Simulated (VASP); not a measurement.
# YAlNi: structure and properties in VASP

Aim: relax YAlNi with SCAN, compute its properties on that cell and hold them against experiment. The steps: full relaxation (SCAN), density, ELF and potential (SCAN), band structure (SCAN), density of states (SCAN), volume scan with SCAN and fit for SCAN. The start is a computed cell from the Materials Project.

Program: VASP 6.6.1. Level of theory: SCAN, spin-polarised from a ferromagnetic start; plane waves and PAW (Y_sv, Al, Ni). Results are calculated unless marked as measured.

The experiments to compare with:

“Influence of Anomalous Changes in the Crystal Structure on the Transport Properties of YbNi1−xCuxAl Series of Alloys” (2022, pmc:8911309) reports for YNiAl, hexagonal ZrNiAl type, by powder XRD, Rietveld (arc-melted nonmagnetic reference, 300 K): lattice constant a 7.0451 ± 0.0005 Å; lattice constant c 3.845 ± 0.0003 Å.

### 1. The starting structure

Before any relaxation, the start is as follows. The structure is hexagonal, space group P-62m (No. 189). The conventional cell has a = 6.938 Å, b = 6.938 Å, c = 3.888 Å, α = 90.00°, β = 90.00°, γ = 120.00°. Nearest to Y lie 5 Ni at 2.85 to 2.89 Å and 6 Al at 3.11 to 3.18 Å. Nearest to Al lie 4 Ni at 2.53 to 2.73 Å and 2 Al at 2.79 Å and 6 Y at 3.11 to 3.18 Å. Nearest to Ni lie 3 Al at 2.73 Å and 6 Y at 2.85 Å. Ni has 6 Al at 2.53 Å and 3 Y at 2.89 Å nearest. Farther neighbours are not listed.

Coordinates:

```xyz
9
Lattice="6.9380 0.0000 0.0000 -3.4690 6.0085 0.0000 0.0000 0.0000 3.8879" Properties=species:S:1:pos:R:3 pbc="T T T"
Y    -2.0226    3.5032    0.0000
Y     4.0451    0.0000    0.0000
Y     1.4464    2.5053    0.0000
Al    1.6134    0.0000    1.9439
Al    2.6623    4.6112    1.9439
Al   -0.8067    1.3972    1.9439
Ni    3.4690    2.0028    1.9439
Ni    0.0000    0.0000    0.0000
Ni    0.0000    4.0056    1.9439
```

### 2. Full relaxation (SCAN)

Properties are meant for the cell that this level of theory prefers, so cell and atoms are relaxed first (ISIF = 3) until forces and stress are small; EDIFFG sets the threshold. SCAN adds the kinetic-energy density; it is numerically more delicate than r2SCAN.

Contents of INCAR:

```
SYSTEM = YAlNi
PREC = Accurate
ENCUT = 400
EDIFF = 1E-06
NELM = 100
ISMEAR = 1
SIGMA = 0.2
LREAL = .FALSE.
ALGO = Normal
METAGGA = SCAN
LASPH = .TRUE.
NBANDS = 51
ISPIN = 2
MAGMOM = 0 0 0 0 0 0 1 1 1
LMAXMIX = 4
LORBIT = 11
LWAVE = .FALSE.
LCHARG = .FALSE.
KPAR = 8
IBRION = 2
NSW = 60
ISIF = 3
EDIFFG = -0.01
```

Contents of POSCAR:

```
YAlNi
1.0
    6.9379733548      0.0000000000      0.0000000000
   -3.4689866774      6.0084611760      0.0000000000
    0.0000000000      0.0000000000      3.8878894400
Y Al Ni
3 3 3
Direct
    0.0000000000      0.5830395100      0.0000000000
    0.5830395100      0.0000000000      0.0000000000
    0.4169604900      0.4169604900      0.0000000000
    0.2325446600      0.0000000000      0.5000000000
    0.7674553400      0.7674553400      0.5000000000
    0.0000000000      0.2325446600      0.5000000000
    0.6666666700      0.3333333300      0.5000000000
    0.0000000000      0.0000000000      0.0000000000
    0.3333333300      0.6666666700      0.5000000000
```

Contents of KPOINTS:

```
Automatic mesh
0
Gamma
4 4 6
0 0 0
```

Potentials, in the order of the species: Y_sv, Al and Ni (PBE family, release 64).

Command:

```
mpirun -np 8 vasp_std
```

The program printed:

```text
[banner, memory and clock lines left out]
running    8 mpi-ranks, on    1 nodes
 distrk:  each k-point on    1 cores,    8 groups
 distr:  one band on    1 cores,    1 groups

 POSCAR found type information on POSCAR Y AlNi
 POSCAR found :  3 types and       9 ions
|                                                                             |
|           W    W    AA    RRRRR   N    N  II  N    N   GGGG   !!!           |
|           W    W   A  A   R    R  NN   N  II  NN   N  G    G  !!!           |
|           W    W  A    A  R    R  N N  N  II  N N  N  G       !!!           |
|           W WW W  AAAAAA  RRRRR   N  N N  II  N  N N  G  GGG   !            |
|           WW  WW  A    A  R   R   N   NN  II  N   NN  G    G                |
|           W    W  A    A  R    R  N    N  II  N    N   GGGG   !!!           |
|                                                                             |
|     For optimal performance we recommend to set                             |
|       NCORE = 2 up to number-of-cores-per-socket                            |
|     NCORE specifies how many cores store one orbital (NPAR=cpu/NCORE).      |
|     This setting can greatly improve the performance of VASP for DFT.       |
|     The default, NCORE=1 might be grossly inefficient on modern             |
|     multi-core architectures or massively parallel machines. Do your        |
|     Unfortunately you need to use the default for GW and RPA                |
|     calculations (for HF NCORE is supported but not extensively tested      |
|     yet).                                                                   |
|                                                                             |

|                                                                             |
|               ----> ADVICE to this user running VASP <----                  |
|                                                                             |
|     You enforced a specific xc type in the INCAR file but a different       |
|     [... a line on the potential file left out ...]
|     I HOPE YOU KNOW WHAT YOU ARE DOING!                                     |
|                                                                             |

 LDA part: xc-table for (None), standard interpolation
 POSCAR, INCAR and KPOINTS ok, starting setup
 FFT: planning ... GRIDC
 FFT: planning ... GRID_SOFT
 FFT: planning ... GRID
 WAVECAR not read
 entering main loop
       N       E                     dE             d eps       ncg     rms          rms(c)
DAV:   1     0.373416776145E+03    0.37342E+03   -0.26513E+04  3264   0.123E+03
DAV:   2    -0.126690608257E+03   -0.50011E+03   -0.47960E+03  3297   0.347E+02
DAV:   3    -0.173095524581E+03   -0.46405E+02   -0.44052E+02  4524   0.102E+02
DAV:   4    -0.180051808296E+03   -0.69563E+01   -0.67961E+01  5936   0.273E+01
DAV:   5    -0.180224320077E+03   -0.17251E+00   -0.17223E+00  4416   0.473E+00    0.710E+01
DAV:   6    -0.184582223550E+03   -0.43579E+01   -0.17188E+02  4188   0.135E+02    0.498E+01
DAV:   7    -0.160636417428E+03    0.23946E+02   -0.90878E+01  4365   0.869E+01    0.301E+01
DAV:   8    -0.164404730166E+03   -0.37683E+01   -0.15598E+01  5069   0.385E+01    0.336E+01
DAV:   9    -0.162292920649E+03    0.21118E+01   -0.15631E+01  4759   0.448E+01    0.214E+01
DAV:  10    -0.161120287332E+03    0.11726E+01   -0.13247E+01  4312   0.250E+01    0.953E+00
DAV:  11    -0.161040894956E+03    0.79392E-01   -0.89009E-01  3627   0.646E+00    0.735E+00
DAV:  12    -0.160977700189E+03    0.63195E-01   -0.15093E-01  4435   0.283E+00    0.496E+00
DAV:  13    -0.160890294146E+03    0.87406E-01   -0.92381E-02  4645   0.274E+00    0.278E+00
DAV:  14    -0.160851794740E+03    0.38499E-01   -0.10597E-01  4714   0.297E+00    0.559E-01
DAV:  15    -0.160857691937E+03   -0.58972E-02   -0.26279E-02  3585   0.104E+00    0.779E-01
DAV:  16    -0.160856088105E+03    0.16038E-02   -0.79766E-03  4572   0.752E-01    0.287E-01
DAV:  17    -0.160856841359E+03   -0.75325E-03   -0.43075E-03  3545   0.358E-01    0.118E-01
DAV:  18    -0.160856901507E+03   -0.60148E-04   -0.90831E-04  4029   0.173E-01    0.480E-02
DAV:  19    -0.160856957749E+03   -0.56242E-04   -0.25218E-04  3559   0.844E-02    0.379E-02
DAV:  20    -0.160857004824E+03   -0.47074E-04   -0.11413E-04  3842   0.587E-02    0.397E-02
DAV:  21    -0.160856980202E+03    0.24621E-04   -0.99812E-05  4351   0.745E-02    0.197E-02
DAV:  22    -0.160856985189E+03   -0.49872E-05   -0.18059E-05  3781   0.313E-02    0.496E-03
DAV:  23    -0.160856982946E+03    0.22430E-05   -0.63980E-06  3297   0.137E-02    0.333E-03
DAV:  24    -0.160856983589E+03   -0.64229E-06   -0.62640E-06  3294   0.123E-02
   1 F= -.16085698E+03 E0= -.16085235E+03  d E =-.160857E+03  mag=    -0.0039
 curvature:   0.00 expect dE= 0.000E+00 dE for cont linesearch  0.000E+00
 trial: gam= 0.00000 g(F)=  0.237E-02 g(S)=  0.247E-01 ort = 0.000E+00 (trialstep = 0.100E+01)
 search vector abs. value=  0.271E-01
 bond charge predicted
       N       E                     dE             d eps       ncg     rms          rms(c)
DAV:   1    -0.161243489478E+03   -0.38651E+00   -0.41796E+00  3818   0.167E+01    0.775E+00
DAV:   2    -0.163124311215E+03   -0.18808E+01   -0.13459E+01  4168   0.365E+01    0.143E+01
DAV:   3    -0.160862040558E+03    0.22623E+01   -0.53259E+00  4112   0.269E+01    0.247E+00
DAV:   4    -0.160878244377E+03   -0.16204E-01   -0.47433E-01  3588   0.307E+00    0.877E-01
DAV:   5    -0.160868440820E+03    0.98036E-02   -0.66568E-02  5712   0.151E+00    0.109E+00
DAV:   6    -0.160870960119E+03   -0.25193E-02   -0.22821E-02  4522   0.285E+00    0.115E+00
DAV:   7    -0.160866832942E+03    0.41272E-02   -0.99388E-03  4897   0.196E+00    0.844E-01
DAV:   8    -0.160867092556E+03   -0.25961E-03   -0.31778E-03  5752   0.311E-01    0.490E-01
DAV:   9    -0.160866928155E+03    0.16440E-03   -0.91297E-04  4674   0.351E-01    0.209E-01
DAV:  10    -0.160867155234E+03   -0.22708E-03   -0.28513E-04  4528   0.118E-01    0.524E-02
DAV:  11    -0.160867175352E+03   -0.20118E-04   -0.20902E-05  4358   0.284E-02    0.336E-02
DAV:  12    -0.160867180620E+03   -0.52678E-05   -0.59406E-06  3983   0.182E-02    0.312E-02
DAV:  13    -0.160867196451E+03   -0.15831E-04   -0.23792E-06  2897   0.102E-02    0.110E-02
DAV:  14    -0.160867185929E+03    0.10522E-04   -0.67114E-07  1905   0.564E-03    0.746E-03
DAV:  15    -0.160867179317E+03    0.66123E-05   -0.27570E-07  1830   0.348E-03    0.579E-03
DAV:  16    -0.160867172439E+03    0.68776E-05   -0.31300E-07  1815   0.422E-03    0.289E-03
DAV:  17    -0.160867171135E+03    0.13046E-05   -0.17343E-07  1788   0.260E-03    0.138E-03
DAV:  18    -0.160867170447E+03    0.68736E-06   -0.77671E-08  1785   0.175E-03
   2 F= -.16086717E+03 E0= -.16086192E+03  d E =-.101869E-01  mag=    -0.0060
[... from here on, the cycles between the ionic steps are left out ...]
   3 F= -.16086801E+03 E0= -.16086297E+03  d E =-.110225E-01  mag=    -0.0059
   4 F= -.16086796E+03 E0= -.16086297E+03  d E =-.109810E-01  mag=    -0.0063
   5 F= -.16087107E+03 E0= -.16086561E+03  d E =-.310251E-02  mag=    -0.0091
   6 F= -.16087129E+03 E0= -.16086560E+03  d E =-.332930E-02  mag=    -0.0125
   7 F= -.16087129E+03 E0= -.16086558E+03  d E =-.332396E-02  mag=    -0.0146
   8 F= -.16087160E+03 E0= -.16086589E+03  d E =-.315035E-03  mag=    -0.0179
   9 F= -.16087165E+03 E0= -.16086593E+03  d E =-.363725E-03  mag=    -0.0204
 curvature:  -0.39 expect dE=-0.273E-04 dE for cont linesearch -0.247E-04
 ZBRENT: increasing intervall
 opt :   1.7080  next Energy=  -160.871705 (dE=-0.417E-03)
 bond charge predicted
       N       E                     dE             d eps       ncg     rms          rms(c)
DAV:   1    -0.160871713784E+03   -0.60720E-04   -0.37737E-03  3264   0.325E-01    0.581E-02
DAV:   2    -0.160871809143E+03   -0.95359E-04   -0.59286E-04  4195   0.240E-01    0.771E-02
DAV:   3    -0.160871757127E+03    0.52016E-04   -0.22806E-04  4439   0.183E-01    0.290E-02
DAV:   4    -0.160871736111E+03    0.21016E-04   -0.47170E-05  4504   0.103E-01    0.252E-02
DAV:   5    -0.160871738409E+03   -0.22983E-05   -0.26223E-05  4324   0.975E-02    0.147E-02
DAV:   6    -0.160871735742E+03    0.26673E-05   -0.84211E-06  4320   0.446E-02    0.545E-03
DAV:   7    -0.160871738491E+03   -0.27490E-05   -0.80928E-06  3174   0.140E-02    0.206E-03
DAV:   8    -0.160871739902E+03   -0.14114E-05   -0.40351E-06  3228   0.980E-03    0.180E-03
DAV:   9    -0.160871740344E+03   -0.44188E-06   -0.16981E-06  2744   0.644E-03
  10 F= -.16087174E+03 E0= -.16086602E+03  d E =-.451793E-03  mag=    -0.0238
 curvature:  -0.84 expect dE=-0.203E-04 dE for cont linesearch -0.170E-04
 trial: gam=-0.19777 g(F)=  0.197E-04 g(S)=  0.435E-05 ort = 0.784E-04 (trialstep = 0.117E+01)
 search vector abs. value=  0.492E-05
 reached required accuracy - stopping structural energy minimisation
```

The job ended after 12 min (8 MPI ranks of AMD EPYC 9R45, shared host; peak memory 3.4 GiB; 88 min of CPU time).

The logs omit lines about the potential files and the build; timing stands in the text.

(Part 1 of 7 ends here.)

[Lines on the potential files, build, host, timing and source positions are cut from VASP's logs without a mark.]

[Logs are printed without paths, hosts, clocks, repeated set-up lines and the standing remarks that a program may print on its own settings, such as how far it seeks lower states.]

[Hosts, paths, dates, database ids (printed as entryN), source tags and the programs' standing remarks are cut or masked in the printed files.]

[A measured line is paired with the nearest computed mode of its activity, which favours agreement.]

[In band tables of VASP the shares of atoms and orbitals are scaled to a sum of 1 inside the atoms' spheres.]
